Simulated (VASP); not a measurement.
# Ta2O5 (P1) in VASP: single point with r2SCAN

Aim: the single point of Ta2O5 with r2SCAN.

All numbers are computed with VASP 6.6.1; they aren't measurements. Logs are shortened: lines on timing, memory, paths and dates and some standing lists are left out, and cuts for length are marked.

### Step 1. The cell of the first run

The typed cell holds 7 atoms: a = 3.756 Å, b = 3.936 Å, c = 6.013 Å, α = 88.73°, β = 90.91°, γ = 89.98°.

### Step 2. Single point, r2SCAN (atoms moved at random and the cell strained at random)

Contents of POSCAR:

```
Ta2O5
1.0
    3.7558034084      0.0008695629     -0.0282556439
    0.0009150364      3.9355376321      0.0417569379
   -0.0497656892      0.0698901739      6.0120961293
Ta O
2 5
Direct
    0.5075982986     -0.0037286743      0.4994660069
   -0.0010406135      0.0045279149      0.0020967127
    0.5002361291      0.5043253286      0.5002958617
   -0.0049909651     -0.0047411413      0.6809078871
    0.0024875101      0.4923647157      0.0028432322
    0.4954431784     -0.0003645079     -0.0039707788
    0.0002664624      0.0076163644      0.3183610781
```

Contents of INCAR.step1:

```
PREC = Accurate ; ENCUT = 520
ISMEAR = 0 ; SIGMA = 0.05
LREAL = F ; LASPH = T
NELM = 60 ; NBANDS = 35
GGA = PE ; ALGO = Normal
EDIFF = 1E-4 ; LWAVE = T
LCHARG = F
```

Contents of INCAR.step2:

```
PREC = Accurate ; ENCUT = 520
EDIFF = 1E-6 ; ISMEAR = 0
SIGMA = 0.05 ; LREAL = F
LASPH = T ; NELM = 60
ALGO = Normal ; ISIF = 2
LWAVE = F ; LCHARG = T
METAGGA = R2SCAN ; LMIXTAU = T
LELF = T ; LVHAR = T
NBANDS = 35 ; ISTART = 1
```

Contents of KPOINTS:

```
regular mesh
0
Gamma
  8 8 4
```

Potentials or basis: VASP PAW PBE potentials, release 64 (Ta_pv, O).

Started as:

```sh
cat potpaw_PBE.64/Ta_pv/POTCAR potpaw_PBE.64/O/POTCAR > POTCAR
cp INCAR.step1 INCAR
mpirun -np 1 vasp_std > vasp.out
cp INCAR.step2 INCAR
mpirun -np 1 vasp_std > vasp.out
```

OUTCAR:

```text
PREC = Accurate
   ENCUT = 520
   EDIFF = 1E-6
   ISMEAR = 0
   LREAL = F
   LASPH = T
   NELM = 60
   ISIF = 2
   METAGGA = R2SCAN
   ISTART = 1

 ion  position               nearest neighbor table
   1  0.508  0.996  0.499-   3 1.94   3 2.00   4 2.12   7 2.16   7 2.18   4 2.23   2 3.52   2 3.52
                             2 3.54   2 3.60
   2  0.999  0.005  0.002-   6 1.87   6 1.89   7 1.90   5 1.92   4 1.93   5 2.02   1 3.52   1 3.52
                             1 3.54   1 3.60
   3  0.500  0.504  0.500-   1 1.94   1 2.00
   4  0.995  0.995  0.681-   2 1.93   1 2.12   1 2.23
   5  0.002  0.492  0.003-   2 1.92   2 2.02
   6  0.495  1.000  0.996-   2 1.87   2 1.89
   7  0.000  0.008  0.318-   2 1.90   1 2.16   1 2.18

  LATTYP: Found a triclinic cell.
 ALAT       =     8.0884124113
 B/A-ratio  =     0.4643568605
 C/A-ratio  =     0.4865923073
 COS(alpha) =     0.0003841759
 COS(beta)  =     0.4702457328
 COS(gamma) =     0.4762861505

  Lattice vectors:

 A1 = (  -3.8064841340,  -3.8665170211,   5.9985948353)
 A2 = (  -3.7558034084,  -0.0008695629,   0.0282556439)
 A3 = (  -0.0009150364,  -3.9355376321,  -0.0417569379)

Analysis of symmetry for initial positions (statically):
=====================================================================
 Subroutine PRICEL returns:
 Original cell was already a primitive cell.

 Routine SETGRP: Setting up the symmetry group for a
 triclinic supercell.

 Subroutine GETGRP returns: Found  1 space group operations
 (whereof  1 operations were pure point group operations)
 out of a pool of  2 trial point group operations.

The static configuration has the point symmetry C_1 .

Analysis of symmetry for dynamics (positions and initial velocities):
=====================================================================
 Subroutine PRICEL returns:
 Original cell was already a primitive cell.

 Routine SETGRP: Setting up the symmetry group for a
 triclinic supercell.

 Subroutine GETGRP returns: Found  1 space group operations
 (whereof  1 operations were pure point group operations)
 out of a pool of  2 trial point group operations.

The dynamic configuration has the point symmetry C_1 .

 Subroutine INISYM returns: Found  1 space group operations
 (whereof  1 operations are pure point group operations),
 and found     1 'primitive' translations

[... 98 lines left out ...]
   ISPIN  =      1    spin polarized calculation?
   LNONCOLLINEAR =      F non collinear calculations
   LSORBIT =      F    spin-orbit coupling
   LASPH  =      T    aspherical Exc in radial PAW
   ENCUT  =  520.0 eV  38.22 Ry    6.18 a.u.   6.98  7.32 11.18*2*pi/ulx,y,z
   NELM   =     60;   NELMIN=  2; NELMDL=  0     # of ELM steps
   EDIFF  = 0.1E-05   stopping-criterion for ELM
   LREAL  =      F    real-space projection
   EDIFFG = 0.1E-04   stopping-criterion for IOM
   NSW    =      0    number of steps for IOM
   IBRION =     -1    ionic relax: 0-MD 1-quasi-New 2-CG
   NFREE  =      0    steps in history (QN), initial steepest desc. (CG)
   ISIF   =      2    stress and relaxation
   ISYM   =      2    0-nonsym 1-usesym 2-fastsym
   POTIM  = 0.5000    time-step for ionic-motion
   TEBEG  =    0.0;   TEEND  =   0.0 temperature during run
   PSTRESS=    0.0 pullay stress
   NELECT =      52.0000    total number of electrons
   NUPDOWN=      -1.0000    fix difference up-down
   EMIN   =  10.00;   EMAX   =-10.00  energy-range for DOS
   EFERMI =   0.00;   METHOD = LEGACY
   ISMEAR =     0;   SIGMA  =   0.05  broadening in eV -4-tet -1-fermi 0-gaus
   EFERMI_NEDOS =   21; number of points for ismear=-14 and -15
   IALGO  =     38    algorithm
   IMIX   =      4    mixing-type and parameters
     AMIX     =   0.40;   BMIX     =  1.00
     AMIX_MAG =   1.60;   BMIX_MAG =  1.00
  volume/ion in A,a.u.               =      12.69        85.65
  Fermi-wavevector in a.u.,A,eV,Ry     =   1.369384  2.587760 25.513812  1.875212
  Thomas-Fermi vector in A             =   2.495264
   LORBIT       =      0    0 simple, 1 ext, 2 COOP (PROOUT), +10 PAW based schemes
   METAGGA = R2SCAN    functional components
   LHFCALC =     F    Hartree Fock is set to
   AEXX    =    0.0000 exact exchange contribution
   IVDW    =     0    specifies the selected vdW correction
   LEPSILON=     F    determine dielectric tensor
   LRPA    =     F    only Hartree local field effects (RPA)
 non-spin polarized calculation
 Gauss-broadening in eV      SIGMA  =   0.05
  energy-cutoff  :      520.00
  volume of cell :       88.85
 maximum number of plane-waves:      2410
   NGX = 13   NGY = 15   NGZ = 23

 number of electron      51.9999990 magnetization

 Free energy of the ion-electron system (eV)
  ---------------------------------------------------
  ext. energy  EPLUGINS =         0.00000000
  ---------------------------------------------------
  free energy    TOTEN  =      -145.65835634 eV

  energy without entropy =     -145.65835634  energy(sigma->0) =     -145.65835634

 E-fermi :   2.5110     XC(G=0): -11.2926

 val. band max:        2.3270142021   @ k =   0.5000   0.5000  -0.0000
 cond. band min:       2.6861270574   @ k =   0.5000  -0.0000   0.0000
 fundamental gap:      0.3591128553
 Fermi energy:         2.5110362570

 k-point     1 :       0.0000    0.0000    0.0000
  band No.  band energies     occupation
      1     -35.9623      2.00000
      2     -35.6015      2.00000
      3     -35.5040      2.00000
      4     -33.3168      2.00000
      5     -33.2151      2.00000
      6     -32.8318      2.00000
[... 901 lines left out ...]
     34       9.4102      0.00000
     35      10.4651      0.00000

 [... further k-points ...]
[... 5 lines left out ...]
  --------------------------------------------------------------------------------------
  -------------------------------------------------------------------------------------
  Total       -2.7010492     -6.8405357     14.2121931     -0.0375674     -0.5943185      0.4778818
  in kB      -48.7069468   -123.3526601    256.2828267     -0.6774386    -10.7171092      8.6174530
  external PRESSURE =      28.0744066 kB  Pullay stress =       0.0000000 kB

 VOLUME and BASIS-vectors are now :
 -----------------------------------------------------------------------------
  energy-cutoff  :      520.00
  volume of cell :       88.85
      direct lattice vectors                 reciprocal lattice vectors
     3.755803408  0.000869563 -0.028255644     0.266271226 -0.000085306  0.002205077
     0.000915036  3.935537632  0.041756938    -0.000081067  0.254126260 -0.002954870
    -0.049765689  0.069890174  6.012096129     0.001251984 -0.001765432  0.166362226

 POSITION                                       TOTAL-FORCE (eV/Angst)
 -----------------------------------------------------------------------------------
      1.88249      3.95621      3.03010         0.466918     -0.164182      0.306012
      3.75179      0.01883     -0.01543        -0.283401      0.104796     -0.489200
      1.85435      2.02019      3.01475        -0.056966      0.088040     -0.056590
      3.70408      3.96533      4.10713        -0.332186      0.012916     -1.540308
      0.00965      1.93792      0.03758        -0.117718      0.485461     -0.028079
      1.81213      4.00415      6.01597         0.523460     -0.289393     -0.119093
     -0.01484      0.05223      1.91433        -0.200105     -0.237639      1.927257
 -----------------------------------------------------------------------------------
    total drift:                               -0.003538     -0.003685     -0.000247

  FREE ENERGIE OF THE ION-ELECTRON SYSTEM (eV)
  ---------------------------------------------------
  free  energy   TOTEN  =      -145.6583563402 eV

  energy  without entropy=     -145.6583563391  energy(sigma->0) =     -145.65835634
```

OUTCAR.step1:

```text
PREC = Accurate
   ENCUT = 520
   ISMEAR = 0
   LREAL = F
[... 1159 lines left out ...]
      3.70408      3.96533      4.10713        -0.293049     -0.000173     -1.601448
      0.00965      1.93792      0.03758        -0.109414      0.524087     -0.026646
      1.81213      4.00415      6.01597         0.528230     -0.284152     -0.139437
     -0.01484      0.05223      1.91433        -0.185931     -0.214356      1.999772
 -----------------------------------------------------------------------------------
    total drift:                               -0.000253     -0.001000      0.000715

  FREE ENERGIE OF THE ION-ELECTRON SYSTEM (eV)
  ---------------------------------------------------
  free  energy   TOTEN  =       -65.4365894251 eV

  energy  without entropy=      -65.4365060807  energy(sigma->0) =      -65.43654775
```

Run time: 30 min. Hardware: 1 thread of Intel Xeon 8259CL, shared host; peak memory 0.43 GiB.

What came out:

| Property | Result |
| --- | --- |
| Free energy | -145.6584 eV |
| Pressure | 2.8 GPa |
| Largest force | 1.952 eV/Å |
| Band gap on the k mesh | 0.36 eV (least direct gap 0.49 eV) |

Forces on the atoms (eV/Å):
```
Ta   0.467 -0.164  0.306
Ta  -0.283  0.105 -0.489
O   -0.057  0.088 -0.057
O   -0.332  0.013 -1.540
O   -0.118  0.485 -0.028
O    0.523 -0.289 -0.119
O   -0.200 -0.238  1.927
```

Caveat: the cell differs from its parent crystal (atoms moved at random and the cell strained at random); the stress differs along the axes, from -12 to 26 GPa; the PAW data sets were made with another functional, which shifts forces and pressure a little; spin-orbit coupling is left out, which moves the levels of the heavy elements. A k mesh can miss the band edges.
